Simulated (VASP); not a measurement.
# Na3ScF6 (Fm-3m) in VASP: single point with r2SCAN

Aim: the single point of Na3ScF6 with r2SCAN.

All numbers are computed with VASP 6.6.1; they aren't measurements. Logs are shortened: lines on timing, memory, paths and dates and some standing lists are left out, and cuts for length are marked.

### Step 1. Starting point

The structure is cubic, space group Fm-3m (No. 225). Conventional cell: a = 8.431 Å, b = 8.431 Å, c = 8.431 Å, α = 90.00°, β = 90.00°, γ = 90.00°. Na (site symmetry -43m) has 12 F at 2.98 Å as nearest neighbours. Na (site symmetry m-3m) has 6 F at 2.20 Å as nearest neighbours. Sc (site symmetry m-3m) is surrounded by 6 F at 2.01 Å. F (site symmetry 4mm) has 1 Sc at 2.01 Å and 1 Na at 2.20 Å as nearest neighbours.

The cell comes from a database or a generator and needn't be the stable form of this composition.

### Step 2. Single point, r2SCAN

Contents of POSCAR:

```
Na3ScF6
1.0
    0.0000000000      4.2153150000      4.2153150000
    4.2153150000      0.0000000000      4.2153150000
    4.2153150000      4.2153150000      0.0000000000
Na Sc F
3 1 6
Direct
    0.7500000000      0.7500000000      0.7500000000
    0.2500000000      0.2500000000      0.2500000000
    0.5000000000      0.5000000000      0.5000000000
    0.0000000000      0.0000000000      0.0000000000
    0.7609960000      0.2390040000      0.2390040000
    0.2390040000      0.2390040000      0.7609960000
    0.2390040000      0.7609960000      0.7609960000
    0.2390040000      0.7609960000      0.2390040000
    0.7609960000      0.2390040000      0.7609960000
    0.7609960000      0.7609960000      0.2390040000
```

Contents of INCAR.step1:

```
SYSTEM = Na3ScF6
  ALGO = Normal
  EDIFF = 1E-4
  ENCUT = 520
  GGA = PE
  ISMEAR = 0
  LASPH = .True.
  LCHARG = .False.
  LREAL = .False.
  LWAVE = .True.
  NBANDS = 48
  NELM = 100
  PREC = Accurate
  SIGMA = 0.01
```

Contents of INCAR.step2:

```
SYSTEM = Na3ScF6
  ALGO = Normal
  EDIFF = 1E-6
  ENCUT = 520
  ISIF = 2
  ISMEAR = 0
  ISTART = 1
  LASPH = .True.
  LCHARG = .True.
  LELF = .True.
  LMIXTAU = .True.
  LREAL = .False.
  LVHAR = .True.
  LWAVE = .False.
  METAGGA = R2SCAN
  NBANDS = 48
  NELM = 100
  PREC = Accurate
  SIGMA = 0.01
```

Contents of KPOINTS:

```
k-points
0
Gamma
  2 2 2
  0 0 0
```

Potentials or basis: VASP PAW PBE potentials, release 64 (Na_pv, Sc_sv, F).

Run with:

```bash
$ cat potpaw_PBE.64/Na_pv/POTCAR potpaw_PBE.64/Sc_sv/POTCAR potpaw_PBE.64/F/POTCAR > POTCAR
$ cp INCAR.step1 INCAR
$ mpirun -np 1 vasp_std > vasp.out
$ cp INCAR.step2 INCAR
$ mpirun -np 1 vasp_std > vasp.out
```

OUTCAR:

```text
SYSTEM = Na3ScF6
   EDIFF = 1E-6
   ENCUT = 520
   ISIF = 2
   ISMEAR = 0
   ISTART = 1
   LASPH = .True.
   LREAL = .False.
   METAGGA = R2SCAN
   NELM = 100
   PREC = Accurate

 ion  position               nearest neighbor table
   1  0.750  0.750  0.750-
   2  0.250  0.250  0.250-
   3  0.500  0.500  0.500-   5 2.20   6 2.20   7 2.20   8 2.20   9 2.20  10 2.20
   4  0.000  0.000  0.000-   5 2.01   6 2.01   7 2.01   8 2.01   9 2.01  10 2.01
   5  0.761  0.239  0.239-   4 2.01   3 2.20
   6  0.239  0.239  0.761-   4 2.01   3 2.20
   7  0.239  0.761  0.761-   4 2.01   3 2.20
   8  0.239  0.761  0.239-   4 2.01   3 2.20
   9  0.761  0.239  0.761-   4 2.01   3 2.20
  10  0.761  0.761  0.239-   4 2.01   3 2.20

  LATTYP: Found a face centered cubic cell.
 ALAT       =     8.4306300000

  Lattice vectors:

 A1 = (   0.0000000000,   4.2153150000,   4.2153150000)
 A2 = (   4.2153150000,   0.0000000000,   4.2153150000)
 A3 = (   4.2153150000,   4.2153150000,   0.0000000000)

Analysis of symmetry for initial positions (statically):
=====================================================================
 Subroutine PRICEL returns:
 Original cell was already a primitive cell.

 Routine SETGRP: Setting up the symmetry group for a
 face centered cubic supercell.

 Subroutine GETGRP returns: Found 48 space group operations
 (whereof 48 operations were pure point group operations)
 out of a pool of 48 trial point group operations.

The static configuration has the point symmetry O_h .

Analysis of symmetry for dynamics (positions and initial velocities):
=====================================================================
 Subroutine PRICEL returns:
 Original cell was already a primitive cell.

 Routine SETGRP: Setting up the symmetry group for a
 face centered cubic supercell.

 Subroutine GETGRP returns: Found 48 space group operations
 (whereof 48 operations were pure point group operations)
 out of a pool of 48 trial point group operations.

The dynamic configuration has the point symmetry O_h .

 Subroutine INISYM returns: Found 48 space group operations
 (whereof 48 operations are pure point group operations),
 and found     1 'primitive' translations

----------------------------------------------------------------------------------------

                                     Primitive cell

  volume of cell :     149.8029

  direct lattice vectors                    reciprocal lattice vectors
     0.000000000  4.215315000  4.215315000    -0.118615098  0.118615098  0.118615098
     4.215315000  0.000000000  4.215315000     0.118615098 -0.118615098  0.118615098
     4.215315000  4.215315000  0.000000000     0.118615098  0.118615098 -0.118615098

  length of vectors
     5.961355643  5.961355643  5.961355643     0.205447376  0.205447376  0.205447376

  position of ions in fractional coordinates (direct lattice)
     0.750000000  0.750000000  0.750000000
     0.250000000  0.250000000  0.250000000
     0.500000000  0.500000000  0.500000000
     0.000000000  0.000000000  0.000000000
     0.760996000  0.239004000  0.239004000
     0.239004000  0.239004000  0.760996000
     0.239004000  0.760996000  0.760996000
     0.239004000  0.760996000  0.239004000
     0.760996000  0.239004000  0.760996000
     0.760996000  0.760996000  0.239004000

  ion indices of the primitive-cell ions
   primitive index   ion index
                 1           1
                 2           2
                 3           3
                 4           4
                 5           5
                 6           6
                 7           7
                 8           8
                 9           9
                10          10

----------------------------------------------------------------------------------------

 KPOINTS: k-points

Automatic generation of k-mesh.
 Grid dimensions read from file:
 generate k-points for:    2    2    2

 Generating k-lattice:

  Cartesian coordinates                     Fractional coordinates (reciprocal lattice)
    -0.059307549  0.059307549  0.059307549     0.500000000  0.000000000  0.000000000
     0.059307549 -0.059307549  0.059307549     0.000000000  0.500000000  0.000000000
     0.059307549  0.059307549 -0.059307549     0.000000000  0.000000000  0.500000000

  Length of vectors
     0.102723688  0.102723688  0.102723688

  Shift w.r.t. Gamma in fractional coordinates (k-lattice)
     0.000000000  0.000000000  0.000000000

 Subroutine IBZKPT returns following result:
 ===========================================

 Found      3 irreducible k-points:

 Following reciprocal coordinates:
            Coordinates               Weight
  0.000000  0.000000  0.000000      1.000000
  0.500000  0.000000  0.000000      4.000000
  0.500000  0.500000  0.000000      3.000000
   k-points           NKPTS =      3   k-points in BZ     NKDIM =      3   number of bands    NBANDS=     48
   number of dos      NEDOS =    301   number of ions     NIONS =     10
   total plane-waves  NPLWV = 110592
   dimension x,y,z NGX =    48 NGY =   48 NGZ =   48
   dimension x,y,z NGXF=    96 NGYF=   96 NGZF=   96
   ions per type =               3   1   6
   NGX,Y,Z   is equivalent  to a cutoff of  13.39, 13.39, 13.39 a.u.
   NGXF,Y,Z  is equivalent  to a cutoff of  26.77, 26.77, 26.77 a.u.
 SYSTEM =  Na3ScF6
   PREC   = accura    normal or accurate (medium, high low for compatibility)
   ISTART =      1    job   : 0-new  1-cont  2-samecut
   ICHARG =      0    charge: 1-file 2-atom 10-const
   ISPIN  =      1    spin polarized calculation?
   LNONCOLLINEAR =      F non collinear calculations
   LSORBIT =      F    spin-orbit coupling
   LASPH  =      T    aspherical Exc in radial PAW
   ENCUT  =  520.0 eV  38.22 Ry    6.18 a.u.  11.08 11.08 11.08*2*pi/ulx,y,z
   NELM   =    100;   NELMIN=  2; NELMDL=  0     # of ELM steps
   EDIFF  = 0.1E-05   stopping-criterion for ELM
   LREAL  =      F    real-space projection
   EDIFFG = 0.1E-04   stopping-criterion for IOM
   NSW    =      0    number of steps for IOM
   IBRION =     -1    ionic relax: 0-MD 1-quasi-New 2-CG
   NFREE  =      0    steps in history (QN), initial steepest desc. (CG)
   ISIF   =      2    stress and relaxation
   ISYM   =      2    0-nonsym 1-usesym 2-fastsym
   POTIM  = 0.5000    time-step for ionic-motion
   TEBEG  =    0.0;   TEEND  =   0.0 temperature during run
   PSTRESS=    0.0 pullay stress
   NELECT =      74.0000    total number of electrons
   NUPDOWN=      -1.0000    fix difference up-down
   EMIN   =  10.00;   EMAX   =-10.00  energy-range for DOS
   EFERMI =   0.00;   METHOD = LEGACY
   ISMEAR =     0;   SIGMA  =   0.01  broadening in eV -4-tet -1-fermi 0-gaus
   EFERMI_NEDOS =   21; number of points for ismear=-14 and -15
   IALGO  =     38    algorithm
   IMIX   =      4    mixing-type and parameters
     AMIX     =   0.40;   BMIX     =  1.00
     AMIX_MAG =   1.60;   BMIX_MAG =  1.00
  volume/ion in A,a.u.               =      14.98       101.09
  Fermi-wavevector in a.u.,A,eV,Ry     =   1.294132  2.445556 22.786747  1.674779
  Thomas-Fermi vector in A             =   2.425734
   LORBIT       =      0    0 simple, 1 ext, 2 COOP (PROOUT), +10 PAW based schemes
   METAGGA = R2SCAN    functional components
   LHFCALC =     F    Hartree Fock is set to
   AEXX    =    0.0000 exact exchange contribution
   IVDW    =     0    specifies the selected vdW correction
   LEPSILON=     F    determine dielectric tensor
   LRPA    =     F    only Hartree local field effects (RPA)
 non-spin polarized calculation
 Gauss-broadening in eV      SIGMA  =   0.01
  energy-cutoff  :      520.00
  volume of cell :      149.80
 maximum number of plane-waves:      4044
 NGX is ok and might be reduce to    48
   NGX = 23   NGY = 23   NGZ = 23

 number of electron      74.0000072 magnetization

 Free energy of the ion-electron system (eV)
  ---------------------------------------------------
  ext. energy  EPLUGINS =         0.00000000
  ---------------------------------------------------
  free energy    TOTEN  =       -74.58360090 eV

  energy without entropy =      -74.58360090  energy(sigma->0) =      -74.58360090

 E-fermi :  -3.0614     XC(G=0):  -8.9440

 val. band max:       -3.1325779944   @ k =   0.0000   0.0000   0.0000
 cond. band min:       3.3235635777   @ k =   0.0000   0.0000   0.0000
 fundamental gap:      6.4561415721
 Fermi energy:        -3.0613938259

 k-point     1 :       0.0000    0.0000    0.0000
  band No.  band energies     occupation
      1     -50.4505      2.00000
      2     -28.4599      2.00000
      3     -28.4599      2.00000
      4     -28.4599      2.00000
      5     -24.4328      2.00000
      6     -24.4327      2.00000
[... 40 lines left out ...]
     47       9.6328      0.00000
     48      10.4231      0.00000

 k-point     2 :       0.5000    0.0000    0.0000
  band No.  band energies     occupation
      1     -50.4505      2.00000
      2     -28.4630      2.00000
      3     -28.4585      2.00000
      4     -28.4585      2.00000
      5     -24.4461      2.00000
      6     -24.4361      2.00000
[... 40 lines left out ...]
     47       9.4287      0.00000
     48       9.4288      0.00000

 k-point     3 :       0.5000    0.5000    0.0000
  band No.  band energies     occupation
      1     -50.4505      2.00000
      2     -28.4612      2.00000
      3     -28.4608      2.00000
      4     -28.4607      2.00000
      5     -24.4578      2.00000
      6     -24.4383      2.00000
[... 40 lines left out ...]
     47       7.9923      0.00000
     48      10.8417      0.00000

------------------------ aborting loop because EDIFF is reached ----------------------------------------

  FORCE on cell =-STRESS in cart. coord.  units (eV):
  Direction    XX          YY          ZZ          XY          YZ          ZX
  --------------------------------------------------------------------------------------
  -------------------------------------------------------------------------------------
  Total       -2.2366967     -2.2366967     -2.2366967     -0.0000000      0.0000000      0.0000000
  in kB      -23.9220051    -23.9220051    -23.9220051     -0.0000000      0.0000000      0.0000000
  external PRESSURE =     -23.9220051 kB  Pullay stress =       0.0000000 kB

 VOLUME and BASIS-vectors are now :
 -----------------------------------------------------------------------------
  energy-cutoff  :      520.00
  volume of cell :      149.80
      direct lattice vectors                 reciprocal lattice vectors
     0.000000000  4.215315000  4.215315000    -0.118615098  0.118615098  0.118615098
     4.215315000  0.000000000  4.215315000     0.118615098 -0.118615098  0.118615098
     4.215315000  4.215315000  0.000000000     0.118615098  0.118615098 -0.118615098

 POSITION                                       TOTAL-FORCE (eV/Angst)
 -----------------------------------------------------------------------------------
      6.32297      6.32297      6.32297         0.000000      0.000000     -0.000000
      2.10766      2.10766      2.10766        -0.000000      0.000000     -0.000000
      4.21532      4.21532      4.21532         0.000000      0.000000      0.000000
      0.00000      0.00000      0.00000         0.000000      0.000000     -0.000000
      2.01495      4.21532      4.21532        -0.023702      0.000000      0.000000
      4.21532      4.21532      2.01495         0.000000      0.000000     -0.023702
      6.41568      4.21532      4.21532         0.023702      0.000000      0.000000
      4.21532      2.01495      4.21532         0.000000     -0.023702      0.000000
      4.21532      6.41568      4.21532         0.000000      0.023702      0.000000
      4.21532      4.21532      6.41568         0.000000      0.000000      0.023702
 -----------------------------------------------------------------------------------
    total drift:                                0.000000      0.000000     -0.000000

  FREE ENERGIE OF THE ION-ELECTRON SYSTEM (eV)
  ---------------------------------------------------
  free  energy   TOTEN  =       -74.5836009012 eV

  energy  without entropy=      -74.5836009012  energy(sigma->0) =      -74.58360090
```

It took 76 s on 1 thread of Intel Xeon 6975P-C (Granite Rapids), shared host; peak memory 0.36 GiB.

What came out:

```yaml
Free_energy: -74.5836 eV
Pressure: -2.4 GPa
Largest_force: 0.024 eV/Å
Band_gap_on_the_k_mesh: 6.46 eV, direct
```

Forces on the atoms (eV/Å):
```
Na   0.000  0.000  0.000
Na   0.000  0.000  0.000
Na   0.000  0.000  0.000
Sc   0.000  0.000  0.000
F   -0.024  0.000  0.000
F    0.000  0.000 -0.024
F    0.024  0.000  0.000
F    0.000 -0.024  0.000
F    0.000  0.024  0.000
F    0.000  0.000  0.024
```

Caveat: the k mesh is coarse (spacing up to 0.65 Å⁻¹), so the values aren't converged; the PAW data sets were made with another functional, which shifts forces and pressure a little. r2SCAN opens gaps a little over a GGA but as a rule still falls short of measured ones.
